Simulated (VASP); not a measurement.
## MgNiGe: structure and properties in VASP

What structure and properties does PBEsol give MgNiGe, and how near are they to the measured ones? The steps: full relaxation (PBEsol), second relaxation, density, ELF and potential (PBEsol), bands along the symmetry lines (PBEsol), density of states (PBEsol) and electric field gradients (PBEsol). The start is a cell from a database of measured crystal structures.

Calculated with VASP 6.6.1; PBEsol, spin-polarised from a ferromagnetic start; plane waves and PAW (Mg, Ni, Ge_d).

**Measured values to reproduce.**

For MgNiGe, orthorhombic TiNiSi type (induction-melted in sealed Ta tube, 300 K), “From one to three dimensions - corrugated 1D-NiGe ribbons as building block in alkaline-earth metal Ae-Ni-Ge phases. Crystal structure and chemical bonding in AeNiGe (Ae - Mg, Sr, Ba)” (2012, arxiv:1210.7613) gives, by X-ray diffraction: lattice constant a (a, Pnma setting) 6.4742 ± 0.0002 Å; lattice constant b (b, Pnma setting) 4.0716 ± 0.0001 Å; lattice constant c (c, Pnma setting) 6.9426 ± 0.0002 Å.

## 1. The starting structure

Before any relaxation, the start is as follows. The structure is orthorhombic, space group Pnma (No. 62). Conventional cell: a = 6.474 Å, b = 4.072 Å, c = 6.943 Å, α = 90.00°, β = 90.00°, γ = 90.00°. Nearest to Mg lie 4 Ni at 2.74 to 2.89 Å and 5 Ge at 2.80 to 2.84 Å. Ni has 4 Ge at 2.39 to 2.44 Å and 4 Mg at 2.74 to 2.89 Å nearest. Nearest to Ge lie 4 Ni at 2.39 to 2.44 Å and 5 Mg at 2.80 to 2.84 Å. Farther neighbours are not listed.

Structure file:

```xyz
12
Lattice="6.4742 0.0000 0.0000 0.0000 4.0716 0.0000 0.0000 0.0000 6.9426" Properties=species:S:1:pos:R:3 pbc="T T T"
Mg    0.0126    1.0179    4.7739
Mg    3.2245    3.0537    1.3026
Mg    3.2496    1.0179    5.6400
Mg    6.4616    3.0537    2.1687
Ni    2.2404    1.0179    3.0956
Ni    0.9967    3.0537    6.5669
Ni    5.4775    1.0179    0.3757
Ni    4.2338    3.0537    3.8470
Ge    1.3624    1.0179    0.8235
Ge    1.8747    3.0537    4.2948
Ge    4.5995    1.0179    2.6478
Ge    5.1118    3.0537    6.1191
```

## 2. Full relaxation (PBEsol)

The start need not lie at this functional's minimum. ISIF = 3 frees volume, shape and positions, and EDIFFG sets the threshold on forces and stress at which the search stops. PBEsol restores the gradient expansion of exchange and is tuned for the cells of solids.

Input file INCAR:

```
SYSTEM = MgNiGe
PREC = Accurate
ENCUT = 410
EDIFF = 1E-06
NELM = 100
ISMEAR = 1
SIGMA = 0.2
LREAL = .FALSE.
ALGO = Normal
GGA = PS
NBANDS = 73
ISPIN = 2
MAGMOM = 0 0 0 0 1 1 1 1 0 0 0 0
LASPH = .TRUE.
LMAXMIX = 4
LORBIT = 11
LWAVE = .FALSE.
LCHARG = .FALSE.
KPAR = 8
IBRION = 2
NSW = 60
ISIF = 3
EDIFFG = -0.01
```

Input file POSCAR:

```
MgNiGe
1.0
    6.4741800000      0.0000000000      0.0000000000
    0.0000000000      4.0716100000      0.0000000000
    0.0000000000      0.0000000000      6.9426100000
Mg Ni Ge
4 4 4
Direct
    0.0019400000      0.2500000000      0.6876300000
    0.4980600000      0.7500000000      0.1876300000
    0.5019400000      0.2500000000      0.8123700000
    0.9980600000      0.7500000000      0.3123700000
    0.3460500000      0.2500000000      0.4458900000
    0.1539500000      0.7500000000      0.9458900000
    0.8460500000      0.2500000000      0.0541100000
    0.6539500000      0.7500000000      0.5541100000
    0.2104300000      0.2500000000      0.1186200000
    0.2895700000      0.7500000000      0.6186200000
    0.7104300000      0.2500000000      0.3813800000
    0.7895700000      0.7500000000      0.8813800000
```

Input file KPOINTS:

```
Automatic mesh
0
Gamma
4 7 4
0 0 0
```

Potentials, in the order of the species: Mg, Ni and Ge_d (PBE family, release 64).

Run with:

```console
$ mpirun -np 8 vasp_std
```

Log:

```text
[banner, memory and clock lines left out]
running    8 mpi-ranks, on    1 nodes
 distrk:  each k-point on    1 cores,    8 groups
 distr:  one band on    1 cores,    1 groups

 POSCAR found type information on POSCAR MgNiGe
 POSCAR found :  3 types and      12 ions
|                                                                             |
|           W    W    AA    RRRRR   N    N  II  N    N   GGGG   !!!           |
|           W    W   A  A   R    R  NN   N  II  NN   N  G    G  !!!           |
|           W    W  A    A  R    R  N N  N  II  N N  N  G       !!!           |
|           W WW W  AAAAAA  RRRRR   N  N N  II  N  N N  G  GGG   !            |
|           WW  WW  A    A  R   R   N   NN  II  N   NN  G    G                |
|           W    W  A    A  R    R  N    N  II  N    N   GGGG   !!!           |
|                                                                             |
|     For optimal performance we recommend to set                             |
|       NCORE = 2 up to number-of-cores-per-socket                            |
|     NCORE specifies how many cores store one orbital (NPAR=cpu/NCORE).      |
|     This setting can greatly improve the performance of VASP for DFT.       |
|     The default, NCORE=1 might be grossly inefficient on modern             |
|     multi-core architectures or massively parallel machines. Do your        |
|     Unfortunately you need to use the default for GW and RPA                |
|     calculations (for HF NCORE is supported but not extensively tested      |
|     yet).                                                                   |
|                                                                             |

|                                                                             |
|               ----> ADVICE to this user running VASP <----                  |
|                                                                             |
|     You enforced a specific xc type in the INCAR file but a different       |
|     [... a line on the potential file left out ...]
|     I HOPE YOU KNOW WHAT YOU ARE DOING!                                     |
|                                                                             |

 LDA part: xc-table for (Slater+PW92), standard interpolation
 POSCAR, INCAR and KPOINTS ok, starting setup
 FFT: planning ... GRIDC
 FFT: planning ... GRID_SOFT
 FFT: planning ... GRID
 WAVECAR not read
 entering main loop
       N       E                     dE             d eps       ncg     rms          rms(c)
DAV:   1     0.102727209509E+04    0.10273E+04   -0.36620E+04 13108   0.276E+03
DAV:   2     0.151764722956E+03   -0.87551E+03   -0.81903E+03 10512   0.802E+02
DAV:   3    -0.455765603306E+02   -0.19734E+03   -0.18892E+03 10640   0.209E+02
DAV:   4    -0.614507489519E+02   -0.15874E+02   -0.15700E+02 12196   0.674E+01
DAV:   5    -0.618576282329E+02   -0.40688E+00   -0.40646E+00 11928   0.121E+01    0.257E+01
DAV:   6    -0.777519755285E+02   -0.15894E+02   -0.10805E+02 12735   0.101E+02    0.435E+01
DAV:   7    -0.571228677100E+02    0.20629E+02   -0.37445E+01 12435   0.630E+01    0.872E+00
DAV:   8    -0.562035609290E+02    0.91931E+00   -0.70816E+00 14134   0.215E+01    0.464E+00
DAV:   9    -0.560469454105E+02    0.15662E+00   -0.14260E+00 12403   0.866E+00    0.123E+00
DAV:  10    -0.560487827879E+02   -0.18374E-02   -0.86701E-02 11806   0.227E+00    0.668E-01
DAV:  11    -0.560461939306E+02    0.25889E-02   -0.59537E-03 14420   0.458E-01    0.381E-01
DAV:  12    -0.560455628825E+02    0.63105E-03   -0.11365E-03 12203   0.186E-01    0.237E-01
DAV:  13    -0.560452309619E+02    0.33192E-03   -0.35391E-04 14101   0.173E-01    0.934E-02
DAV:  14    -0.560452020357E+02    0.28926E-04   -0.14030E-04 14089   0.745E-02    0.325E-02
DAV:  15    -0.560452014799E+02    0.55576E-06   -0.10309E-05 10659   0.187E-02    0.161E-02
DAV:  16    -0.560452007381E+02    0.74188E-06   -0.17778E-06  7424   0.107E-02
   1 F= -.56045201E+02 E0= -.56046236E+02  d E =-.560452E+02  mag=    -0.0002
 curvature:   0.00 expect dE= 0.000E+00 dE for cont linesearch  0.000E+00
 trial: gam= 0.00000 g(F)=  0.291E-02 g(S)=  0.153E+00 ort = 0.000E+00 (trialstep = 0.100E+01)
 search vector abs. value=  0.156E+00
 bond charge predicted
       N       E                     dE             d eps       ncg     rms          rms(c)
DAV:   1    -0.596823480525E+02   -0.36371E+01   -0.31009E+01 12031   0.542E+01    0.173E+01
DAV:   2    -0.663828922394E+02   -0.67005E+01   -0.47661E+01 12259   0.714E+01    0.272E+01
DAV:   3    -0.562514126350E+02    0.10131E+02   -0.18639E+01 12024   0.497E+01    0.341E+00
DAV:   4    -0.562475623176E+02    0.38503E-02   -0.26582E+00 14179   0.982E+00    0.384E+00
DAV:   5    -0.560998532042E+02    0.14771E+00   -0.47285E-01 13009   0.630E+00    0.111E+00
DAV:   6    -0.560907918043E+02    0.90614E-02   -0.50334E-02 12434   0.187E+00    0.384E-01
DAV:   7    -0.560902248324E+02    0.56697E-03   -0.32897E-03 13681   0.407E-01    0.229E-01
DAV:   8    -0.560898114585E+02    0.41337E-03   -0.73338E-04 15696   0.249E-01    0.434E-02
DAV:   9    -0.560898183502E+02   -0.68917E-05   -0.16752E-04 12018   0.662E-02    0.143E-02
DAV:  10    -0.560898200298E+02   -0.16796E-05   -0.77312E-06 10948   0.210E-02    0.831E-03
DAV:  11    -0.560898201589E+02   -0.12910E-06   -0.92617E-07  6548   0.842E-03
   2 F= -.56089820E+02 E0= -.56090690E+02  d E =-.446194E-01  mag=    -0.0000
[... from here on, the cycles between the ionic steps are left out ...]
   3 F= -.56101501E+02 E0= -.56102399E+02  d E =-.563004E-01  mag=     0.0000
   4 F= -.56101484E+02 E0= -.56102383E+02  d E =-.562838E-01  mag=    -0.0000
   5 F= -.56102478E+02 E0= -.56103307E+02  d E =-.993456E-03  mag=    -0.0000
   6 F= -.56102739E+02 E0= -.56103525E+02  d E =-.125445E-02  mag=     0.0000
   7 F= -.56102746E+02 E0= -.56103522E+02  d E =-.126159E-02  mag=     0.0000
   8 F= -.56103082E+02 E0= -.56103828E+02  d E =-.336249E-03  mag=    -0.0000
   9 F= -.56103337E+02 E0= -.56103994E+02  d E =-.590681E-03  mag=    -0.0000
  10 F= -.56103384E+02 E0= -.56104070E+02  d E =-.637954E-03  mag=     0.0000
  11 F= -.56103552E+02 E0= -.56104223E+02  d E =-.167596E-03  mag=    -0.0000
 ZBRENT: can't locate minimum, use default step
 trial-energy change:   -0.000168  1 .order   -0.000185   -0.000208   -0.000162
 step:   1.1324(harm=  1.2966)  dis= 0.00361  next Energy=   -56.103859 (dE=-0.475E-03)
 bond charge predicted
       N       E                     dE             d eps       ncg     rms          rms(c)
DAV:   1    -0.561073725075E+02   -0.38203E-02   -0.31399E-01 14450   0.283E+00    0.542E-01
DAV:   2    -0.561143986545E+02   -0.70261E-02   -0.51293E-02 12256   0.227E+00    0.916E-01
DAV:   3    -0.561040518924E+02    0.10347E-01   -0.26178E-02 12102   0.167E+00    0.144E-01
DAV:   4    -0.561037881347E+02    0.26376E-03   -0.13214E-03 13734   0.223E-01    0.438E-02
DAV:   5    -0.561037613353E+02    0.26799E-04   -0.10994E-04 13316   0.100E-01    0.185E-02
DAV:   6    -0.561037580763E+02    0.32589E-05   -0.17185E-05 10604   0.294E-02    0.657E-03
DAV:   7    -0.561037582494E+02   -0.17304E-06   -0.10767E-06  6211   0.999E-03
  12 F= -.56103758E+02 E0= -.56104386E+02  d E =-.374215E-03  mag=    -0.0000
 curvature:  -2.15 expect dE=-0.127E-03 dE for cont linesearch -0.624E-05
 trial: gam= 0.00000 g(F)=  0.202E-04 g(S)=  0.390E-04 ort =-0.851E-04 (trialstep = 0.453E+00)
 search vector abs. value=  0.593E-04
 reached required accuracy - stopping structural energy minimisation
```

Wall time 11 min (8 MPI ranks of Intel Xeon Platinum 8259CL at 2.50GHz (Skylake/Cascade Lake), shared host); peak memory 5.3 GiB.

The logs omit lines about the potential files and the build; timing stands in the text.

(Part 1 of 6 ends here.)

[Lines on the potential files, build, host, timing and source positions are cut from VASP's logs without a mark.]

[Logs are printed without paths, hosts, clocks, repeated set-up lines and the standing remarks that a program may print on its own settings, such as how far it seeks lower states.]

[Hosts, paths, dates, database ids (printed as entryN), source tags and the programs' standing remarks are cut or masked in the printed files.]

[A measured line is paired with the nearest computed mode of its activity, which favours agreement.]

[In band tables of VASP the shares of atoms and orbitals are scaled to a sum of 1 inside the atoms' spheres.]
